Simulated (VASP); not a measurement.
# Gap, carriers and strain in K2Se (Fm-3m)

The runs below take K2Se at its given cell and follow the band edges through several levels. The start is a cell from a database of measured crystal structures.

Method: LDA; plane waves and PAW (K_sv, Se), in the first sound run; inputs show where later runs differ, in VASP 6.6.1.

**1. The structure**

Symmetry: Fm-3m, No. 225, cubic system. The conventional cell has a = 7.676 Å, b = 7.676 Å, c = 7.676 Å, α = 90.00°, β = 90.00°, γ = 90.00°. K has 4 Se at 3.32 Å nearest. Se has 8 K at 3.32 Å nearest. Farther neighbours and most contacts between anions are not listed.

Structure file:

```
K Se
1.0
     0.00000    3.83800    3.83800
     3.83800    0.00000    3.83800
     3.83800    3.83800    0.00000
K Se
2 1
Direct
  0.25000 0.25000 0.25000
  0.75000 0.75000 0.75000
  0.00000 0.00000 0.00000
```

**2. Relaxation of the atoms**

The cell is kept as given; the atoms are relaxed first, so that no residual force shifts the band edges.

Contents of INCAR:

```
SYSTEM = K2Se
PREC = Accurate
ENCUT = 400
EDIFF = 1E-06
NELM = 100
ISMEAR = 0
SIGMA = 0.02
LREAL = .FALSE.
ALGO = Normal
GGA = CA
NBANDS = 18
LORBIT = 11
LWAVE = .FALSE.
LCHARG = .FALSE.
KPAR = 4
IBRION = 2
NSW = 40
ISIF = 2
EDIFFG = -0.005
```

Contents of POSCAR:

```
K2Se
1.0
    0.0000000000      3.8380000000      3.8380000000
    3.8380000000      0.0000000000      3.8380000000
    3.8380000000      3.8380000000      0.0000000000
K Se
2 1
Direct
    0.2500000000      0.2500000000      0.2500000000
    0.7500000000      0.7500000000      0.7500000000
    0.0000000000      0.0000000000      0.0000000000
```

Contents of KPOINTS:

```
Automatic mesh
0
Gamma
6 6 6
0 0 0
```

Potentials, in the order of the species: K_sv and Se (LDA family, release 64).

Command:

```console
> mpirun -np 4 vasp_std
```

Output:

```text
[banner, memory and clock lines left out]
running    4 mpi-ranks, on    1 nodes
 distrk:  each k-point on    1 cores,    4 groups
 distr:  one band on    1 cores,    1 groups

 POSCAR found type information on POSCAR K Se
 POSCAR found :  2 types and       3 ions
 LDA part: xc-table for (Slater(with rela. corr.)+CA(PZ))
 , standard interpolation
 POSCAR, INCAR and KPOINTS ok, starting setup
 FFT: planning ... GRIDC
 FFT: planning ... GRID_SOFT
 FFT: planning ... GRID
 WAVECAR not read
 entering main loop
       N       E                     dE             d eps       ncg     rms          rms(c)
DAV:   1     0.136373501837E+03    0.13637E+03   -0.94309E+03   576   0.934E+02
DAV:   2     0.682042234268E+00   -0.13569E+03   -0.13187E+03   638   0.298E+02
DAV:   3    -0.106677003699E+02   -0.11350E+02   -0.11319E+02  1072   0.628E+01
DAV:   4    -0.109178873632E+02   -0.25019E+00   -0.25008E+00   810   0.889E+00
DAV:   5    -0.109266319668E+02   -0.87446E-02   -0.87441E-02   942   0.117E+00    0.503E+00
DAV:   6    -0.997089627357E+01    0.95574E+00   -0.24343E+00   756   0.609E+00    0.408E+00
DAV:   7    -0.986758256252E+01    0.10331E+00   -0.84792E-01   746   0.291E+00    0.283E+00
DAV:   8    -0.987942626196E+01   -0.11844E-01   -0.27812E-01   632   0.216E+00    0.123E+00
DAV:   9    -0.986035368348E+01    0.19073E-01   -0.78128E-02   668   0.892E-01    0.426E-01
DAV:  10    -0.986123878967E+01   -0.88511E-03   -0.60590E-03   730   0.329E-01    0.108E-01
DAV:  11    -0.986119543749E+01    0.43352E-04   -0.99272E-04   804   0.939E-02    0.112E-01
DAV:  12    -0.986121528077E+01   -0.19843E-04   -0.10803E-04   680   0.447E-02    0.550E-02
DAV:  13    -0.986120661964E+01    0.86611E-05   -0.55441E-05   594   0.260E-02    0.743E-03
DAV:  14    -0.986120719594E+01   -0.57630E-06   -0.20889E-06   602   0.990E-03
   1 F= -.98612072E+01 E0= -.98612072E+01  d E =-.986121E+01
 curvature:   0.00 expect dE= 0.000E+00 dE for cont linesearch  0.000E+00
 trial: gam= 0.00000 g(F)=  0.447E-48 g(S)=  0.000E+00 ort = 0.000E+00 (trialstep = 0.100E+01)
 search vector abs. value=  0.100E-09
 reached required accuracy - stopping structural energy minimisation
```

Run time: 15 s. Hardware: 4 MPI ranks of AMD EPYC 7R43, shared host; peak memory 0.58 GiB.

The logs omit lines about the potential files and the build; timing stands in the text.

OUTCAR, selected parts (step 2):

```text
ion  position               nearest neighbor table
   1  0.250  0.250  0.250-
   2  0.750  0.750  0.750-
   3  0.000  0.000  0.000-

  LATTYP: Found a face centered cubic cell.
 ALAT       =     7.6760000000

 Subroutine GETGRP returns: Found 48 space group operations
 (whereof 48 operations were pure point group operations)

The static configuration has the point symmetry O_h .

 Found     16 irreducible k-points:

   k-points           NKPTS =     16   k-points in BZ     NKDIM =     16   number of bands    NBANDS=     18

   dimension x,y,z NGX =    36 NGY =   36 NGZ =   36
   dimension x,y,z NGXF=    72 NGYF=   72 NGZF=   72

   ENCUT  =  400.0 eV  29.40 Ry    5.42 a.u.   8.85  8.85  8.85*2*pi/ulx,y,z

   NELECT =      24.0000    total number of electrons

 k-points in reciprocal lattice and weights: Automatic mesh
   0.00000000  0.00000000  0.00000000       0.005
   0.16666667  0.00000000  0.00000000       0.037
   0.33333333  0.00000000  0.00000000       0.037
   0.50000000  0.00000000  0.00000000       0.019
   0.16666667  0.16666667  0.00000000       0.028
   0.33333333  0.16666667  0.00000000       0.111
   0.50000000  0.16666667  0.00000000       0.111
  -0.33333333  0.16666667  0.00000000       0.111
  -0.16666667  0.16666667  0.00000000       0.056
[...]
-0.33333333  0.33333333  0.16666667       0.111
  -0.33333333  0.50000000  0.16666667       0.056

 average (electrostatic) potential at core
       1 -36.7422       2 -36.7422       3 -62.5830

 E-fermi :  -0.7746

 k-point     1 :       0.0000    0.0000    0.0000
  band No.  band energies     occupation
    ...
      8     -13.4362      2.00000
      9     -10.9300      2.00000
     10      -1.0104      2.00000
     11      -1.0104      2.00000
     12      -1.0104      2.00000
     13       1.0355      0.00000
     14       4.2793      0.00000
     15       4.2793      0.00000
     16       6.2928      0.00000
     17       6.2928      0.00000
    ...

 k-point     2 :       0.1667    0.0000    0.0000
  band No.  band energies     occupation
    ...
      8     -13.4504      2.00000
      9     -10.8835      2.00000
     10      -1.2422      2.00000
     11      -0.9837      2.00000
     12      -0.9837      2.00000
     13       1.6191      0.00000
     14       4.2945      0.00000
     15       4.2945      0.00000
     16       5.6686      0.00000
     17       6.2283      0.00000
    ...

 k-point     3 :       0.3333    0.0000    0.0000
  band No.  band energies     occupation
    ...
      8     -13.4879      2.00000
      9     -10.7958      2.00000
     10      -1.4956      2.00000
     11      -0.9304      2.00000
     12      -0.9304      2.00000
     13       2.6483      0.00000
     14       4.3983      0.00000
     15       4.3983      0.00000
     16       4.5469      0.00000
     17       6.0417      0.00000
    ...

  Total       -1.0143336     -1.0143336     -1.0143336     -0.0000000     -0.0000000      0.0000000
  in kB      -14.3729688    -14.3729688    -14.3729688     -0.0000000     -0.0000000      0.0000000
  external PRESSURE =     -14.3729688 kB  Pullay stress =       0.0000000 kB

  energy-cutoff  :      400.00
  volume of cell :      113.07
      direct lattice vectors                 reciprocal lattice vectors
     0.000000000  3.838000000  3.838000000    -0.130276186  0.130276186  0.130276186
     3.838000000  0.000000000  3.838000000     0.130276186 -0.130276186  0.130276186
     3.838000000  3.838000000  0.000000000     0.130276186  0.130276186 -0.130276186

 POSITION                                       TOTAL-FORCE (eV/Angst)
 -----------------------------------------------------------------------------------
      1.91900      1.91900      1.91900         0.000000      0.000000      0.000000
      5.75700      5.75700      5.75700        -0.000000     -0.000000     -0.000000
      0.00000      0.00000      0.00000         0.000000      0.000000      0.000000
 -----------------------------------------------------------------------------------
    total drift:                                0.000000      0.000000      0.000000

  FREE ENERGIE OF THE ION-ELECTRON SYSTEM (eV)
  ---------------------------------------------------
  free  energy   TOTEN  =        -9.8612071959 eV

  energy  without entropy=       -9.8612071959  energy(sigma->0) =       -9.86120720

 reached required accuracy - stopping structural energy minimisation

 total charge
# of ion       s       p       d       tot
------------------------------------------
    1        1.965   5.555   0.033   7.553
    2        1.965   5.555   0.033   7.553
    3        1.438   2.396   0.001   3.835
--------------------------------------------------
tot          5.368  13.506   0.066  18.941

[... 3 further parts left out ...]
```

The gap is read on the k-mesh alone, so it is an upper bound where the band edges lie off the mesh. The run keeps the 48 symmetry operations of its start, so it cannot find a distortion of lower symmetry.

The forces vanish from the start, and no atom moves.

Numbers from this step:

```yaml
scf_cycles: 14
electrons: 24
bands: 18
irreducible_k_points: 16
symmetry_operations: 48
free_energy_toten: -9.861 eV
fermi_energy: -0.7746 eV
pressure: -1.437 GPa
metallic: no
valence_top_at_k: 0.5, 0.5, 0
conduction_bottom_at_k: 0, 0, 0
least_direct_gap_at_k: 0, 0, 0
gap_on_the_k_mesh: 1.905 eV
least_direct_gap_on_the_k_mesh: 2.046 eV
```

**3. Bands on a dense mesh**

A dense even mesh and a path are solved together, since either alone can miss a band edge.

INCAR: that of step 2 with these lines changed.

```diff
@@ -10,3 +10,3 @@
 GGA = CA
-NBANDS = 18
+NBANDS = 25
 LORBIT = 11
@@ -15,5 +15,2 @@
 KPAR = 4
-IBRION = 2
-NSW = 40
 ISIF = 2
-EDIFFG = -0.005
```

POSCAR is that of step 2.

Contents of KPOINTS:

```
Automatic mesh
0
Gamma
10 10 10
0 0 0
```

Contents of KPOINTS_OPT:

```
Line mode
24
Line-mode
Reciprocal
  0.00000000   0.00000000   0.00000000 GAMMA
  0.50000000   0.00000000   0.50000000 X

  0.50000000   0.00000000   0.50000000 X
  0.50000000   0.25000000   0.75000000 W

  0.50000000   0.25000000   0.75000000 W
  0.37500000   0.37500000   0.75000000 K

  0.37500000   0.37500000   0.75000000 K
  0.00000000   0.00000000   0.00000000 GAMMA

  0.00000000   0.00000000   0.00000000 GAMMA
  0.50000000   0.50000000   0.50000000 L

  0.50000000   0.50000000   0.50000000 L
  0.62500000   0.25000000   0.62500000 U

  0.62500000   0.25000000   0.62500000 U
  0.50000000   0.25000000   0.75000000 W

  0.50000000   0.25000000   0.75000000 W
  0.50000000   0.50000000   0.50000000 L

  0.50000000   0.50000000   0.50000000 L
  0.37500000   0.37500000   0.75000000 K

  0.62500000   0.25000000   0.62500000 U
  0.50000000   0.00000000   0.50000000 X
```

Command:

```console
> mpirun -np 4 vasp_std
```

Output:

```text
[... set-up lines as in an earlier step ...]
 entering main loop
       N       E                     dE             d eps       ncg     rms          rms(c)
DAV:   1     0.135975913546E+03    0.13598E+03   -0.90546E+03  2350   0.675E+02
DAV:   2    -0.425124908114E+00   -0.13640E+03   -0.13131E+03  2774   0.235E+02
DAV:   3    -0.107048783209E+02   -0.10280E+02   -0.10227E+02  4393   0.449E+01
DAV:   4    -0.109199221223E+02   -0.21504E+00   -0.21490E+00  3220   0.627E+00
DAV:   5    -0.109266083499E+02   -0.66862E-02   -0.66857E-02  3756   0.805E-01    0.503E+00
DAV:   6    -0.997239697792E+01    0.95421E+00   -0.15009E+00  3297   0.438E+00    0.427E+00
DAV:   7    -0.986992316574E+01    0.10247E+00   -0.59878E-01  3103   0.208E+00    0.265E+00
DAV:   8    -0.987151084277E+01   -0.15877E-02   -0.15352E-01  2744   0.130E+00    0.655E-01
DAV:   9    -0.986008100844E+01    0.11430E-01   -0.55116E-02  2835   0.616E-01    0.222E-01
DAV:  10    -0.986185381461E+01   -0.17728E-02   -0.75425E-03  2792   0.289E-01    0.113E-01
DAV:  11    -0.986118784995E+01    0.66596E-03   -0.31203E-03  2837   0.151E-01    0.523E-02
DAV:  12    -0.986121755828E+01   -0.29708E-04   -0.29948E-04  3148   0.505E-02    0.399E-02
DAV:  13    -0.986122500616E+01   -0.74479E-05   -0.63354E-05  2863   0.197E-02    0.769E-03
DAV:  14    -0.986122372656E+01    0.12796E-05   -0.98259E-06  2843   0.906E-03    0.357E-03
DAV:  15    -0.986122380008E+01   -0.73523E-07   -0.59246E-07  2011   0.239E-03
   1 F= -.98612238E+01 E0= -.98612238E+01  d E =-.797243E-11
 Start KPOINTS_OPT (optional k-point list driver)
k-point batch [1-47\240]
       N       E                     dE             ncg
DAV:   1    -0.774810971665E+04   -0.27922E+05     2350
DAV:   2    -0.140744579381E+05   -0.63263E+04     2793
DAV:   3    -0.145562627300E+05   -0.48180E+03     4388
DAV:   4    -0.145697211984E+05   -0.13458E+02     3296
DAV:   5    -0.145701755986E+05   -0.45440E+00     3844
DAV:   6    -0.145701827663E+05   -0.71677E-02     3314
DAV:   7    -0.145701828220E+05   -0.55728E-04     3852
DAV:   8    -0.145701828231E+05   -0.10403E-05     2858
DAV:   9    -0.145701828231E+05   -0.88266E-07     2532
[...]
k-point batch [236-240\240]
       N       E                     dE             ncg
DAV:   1     0.218511788557E+05   -0.36473E+04      258
DAV:   2     0.212056428989E+05   -0.64554E+03      295
DAV:   3     0.211556752260E+05   -0.49968E+02      492
DAV:   4     0.211546777301E+05   -0.99750E+00      348
DAV:   5     0.211546451442E+05   -0.32586E-01      420
DAV:   6     0.211546449465E+05   -0.19773E-03      348
DAV:   7     0.211546449427E+05   -0.37531E-05      420
DAV:   8     0.211546449427E+05   -0.57746E-07      284
```

Elapsed: 2 min, on 4 MPI ranks; peak memory 0.95 GiB; 7.6 min of CPU time.

OUTCAR, selected parts (step 3):

```text
The static configuration has the point symmetry O_h .

 Found     47 irreducible k-points:

   k-points           NKPTS =     47   k-points in BZ     NKDIM =     47   number of bands    NBANDS=     25

   NELECT =      24.0000    total number of electrons

 E-fermi :  -0.7864

 k-point     1 :       0.0000    0.0000    0.0000
  band No.  band energies     occupation
    ...
      8     -13.4366      2.00000
      9     -10.9298      2.00000
     10      -1.0103      2.00000
     11      -1.0103      2.00000
     12      -1.0103      2.00000
     13       1.0355      0.00000
     14       4.2792      0.00000
     15       4.2792      0.00000
     16       6.2927      0.00000
     17       6.2927      0.00000
    ...

 k-point     2 :       0.1000    0.0000    0.0000
  band No.  band energies     occupation
    ...
      8     -13.4418      2.00000
      9     -10.9118      2.00000
     10      -1.1131      2.00000
     11      -1.0000      2.00000
     12      -1.0000      2.00000
     13       1.2705      0.00000
     14       4.2822      0.00000
     15       4.2822      0.00000
     16       6.0188      0.00000
     17       6.3535      0.00000
    ...

  Total       -1.0131914     -1.0131914     -1.0131914     -0.0000000      0.0000000      0.0000000
  in kB      -14.3567836    -14.3567836    -14.3567836     -0.0000000      0.0000000      0.0000000
  external PRESSURE =     -14.3567836 kB  Pullay stress =       0.0000000 kB

 POSITION                                       TOTAL-FORCE (eV/Angst)
 -----------------------------------------------------------------------------------
      1.91900      1.91900      1.91900         0.000000      0.000000      0.000000
      5.75700      5.75700      5.75700        -0.000000     -0.000000     -0.000000
      0.00000      0.00000      0.00000        -0.000000     -0.000000     -0.000000
 -----------------------------------------------------------------------------------
    total drift:                                0.000000      0.000000      0.000000

  FREE ENERGIE OF THE ION-ELECTRON SYSTEM (eV)
  ---------------------------------------------------
  free  energy   TOTEN  =        -9.8612238001 eV

  energy  without entropy=       -9.8612238001  energy(sigma->0) =       -9.86122380

[... 7 parts as in an earlier step ...]

[... 6 further parts left out ...]
```

Numbers from this step:

| Item | Value |
| --- | --- |
| SCF cycles | 15 |
| bands | 25 |
| irreducible k-points | 47 |
| Fermi energy | -0.7864 eV |
| pressure | -1.436 GPa |
| least gap on mesh and path | 1.904 eV |
| least direct gap on mesh and path | 2.046 eV |

The electronic bands at the labelled points (eV, zero at the valence-band top; v1 is the highest filled band, c1 the lowest empty one):

```
          point     v3     v2     v1    c1    c2    c3    c4
              Γ  -0.14  -0.14  -0.14  1.90  5.15  5.15  7.16
0.48 of the way  -0.60  -0.07  -0.07  3.22  4.62  5.54  5.92
              X  -0.81   0.00   0.00  3.19  4.74  6.20  6.33
0.48 of the way  -0.71  -0.12  -0.01  3.29  4.89  5.94  6.39
              W  -0.42  -0.42  -0.02  3.43  5.33  5.33  6.14
0.48 of the way  -0.55  -0.30  -0.02  3.43  5.07  5.64  6.17
              K  -0.60  -0.24   0.00  3.44  4.94  5.93  6.21
0.52 of the way  -0.54  -0.13  -0.07  3.32  5.00  5.16  6.34
              Γ  -0.14  -0.14  -0.14  1.90  5.15  5.15  7.16
0.48 of the way  -0.51  -0.09  -0.09  2.94  5.20  5.20  6.08
              L  -0.70  -0.03  -0.03  4.28  4.51  5.36  5.36
0.52 of the way  -0.60  -0.21  -0.02  3.90  4.74  5.60  5.62
              U  -0.60  -0.24   0.00  3.44  4.94  5.93  6.21
0.48 of the way  -0.56  -0.29  -0.01  3.44  5.05  5.67  6.18
              W  -0.42  -0.42  -0.02  3.43  5.33  5.33  6.14
0.48 of the way  -0.56  -0.26  -0.02  3.80  4.88  5.54  5.71
              L  -0.70  -0.03  -0.03  4.28  4.51  5.36  5.36
0.48 of the way  -0.61  -0.19  -0.02  3.96  4.69  5.58  5.59
              K  -0.60  -0.24   0.00  3.44  4.94  5.93  6.21
      jump to U  -0.60  -0.24   0.00  3.44  4.94  5.93  6.21
0.48 of the way  -0.75  -0.08   0.00  3.26  4.82  6.16  6.23
              X  -0.81   0.00   0.00  3.19  4.74  6.20  6.33
```

Of the projections kept (K, Se), the largest for each band there; the rest of the weight can lie on other orbitals:

```
point       v3       v2       v1      c1       c2      c3       c4
    Γ  Se 0.93  Se 0.93  Se 0.93  K 0.51   K 0.94  K 0.94   K 0.71
    X  Se 0.90  Se 0.92  Se 0.92  K 0.91   K 0.91  K 1.00  Se 0.65
    W  Se 0.91  Se 0.91  Se 0.91  K 0.79   K 0.70  K 0.70   K 0.86
    K  Se 0.90  Se 0.90  Se 0.92  K 0.79   K 0.76  K 0.50   K 0.90
    Γ  Se 0.93  Se 0.93  Se 0.93  K 0.51   K 0.94  K 0.94   K 0.71
    L  Se 0.88  Se 0.93  Se 0.93  K 0.68  Se 0.61  K 0.91   K 0.91
```

At this level the gap is 1.90 eV.

On this path the gap is indirect, 1.90 eV, with the valence top at X and the conduction bottom at Γ. The least direct gap is 2.05 eV.

(Part 1 of 8 ends here.)

[Lines on the potential files, build, host, timing and source positions are cut from VASP's logs without a mark.]

[Logs are printed without paths, hosts, clocks, repeated set-up lines and the standing remarks that a program may print on its own settings, such as how far it seeks lower states.]

[Hosts, paths, dates, database ids (printed as entryN), source tags and the programs' standing remarks are cut or masked in the printed files.]

[In band tables of VASP the shares of atoms and orbitals are scaled to a sum of 1 inside the atoms' spheres.]

[Gaps and slopes under strain along one axis are those of the sampled path and mesh points; where strain splits equal valleys, another of them can be the edge.]
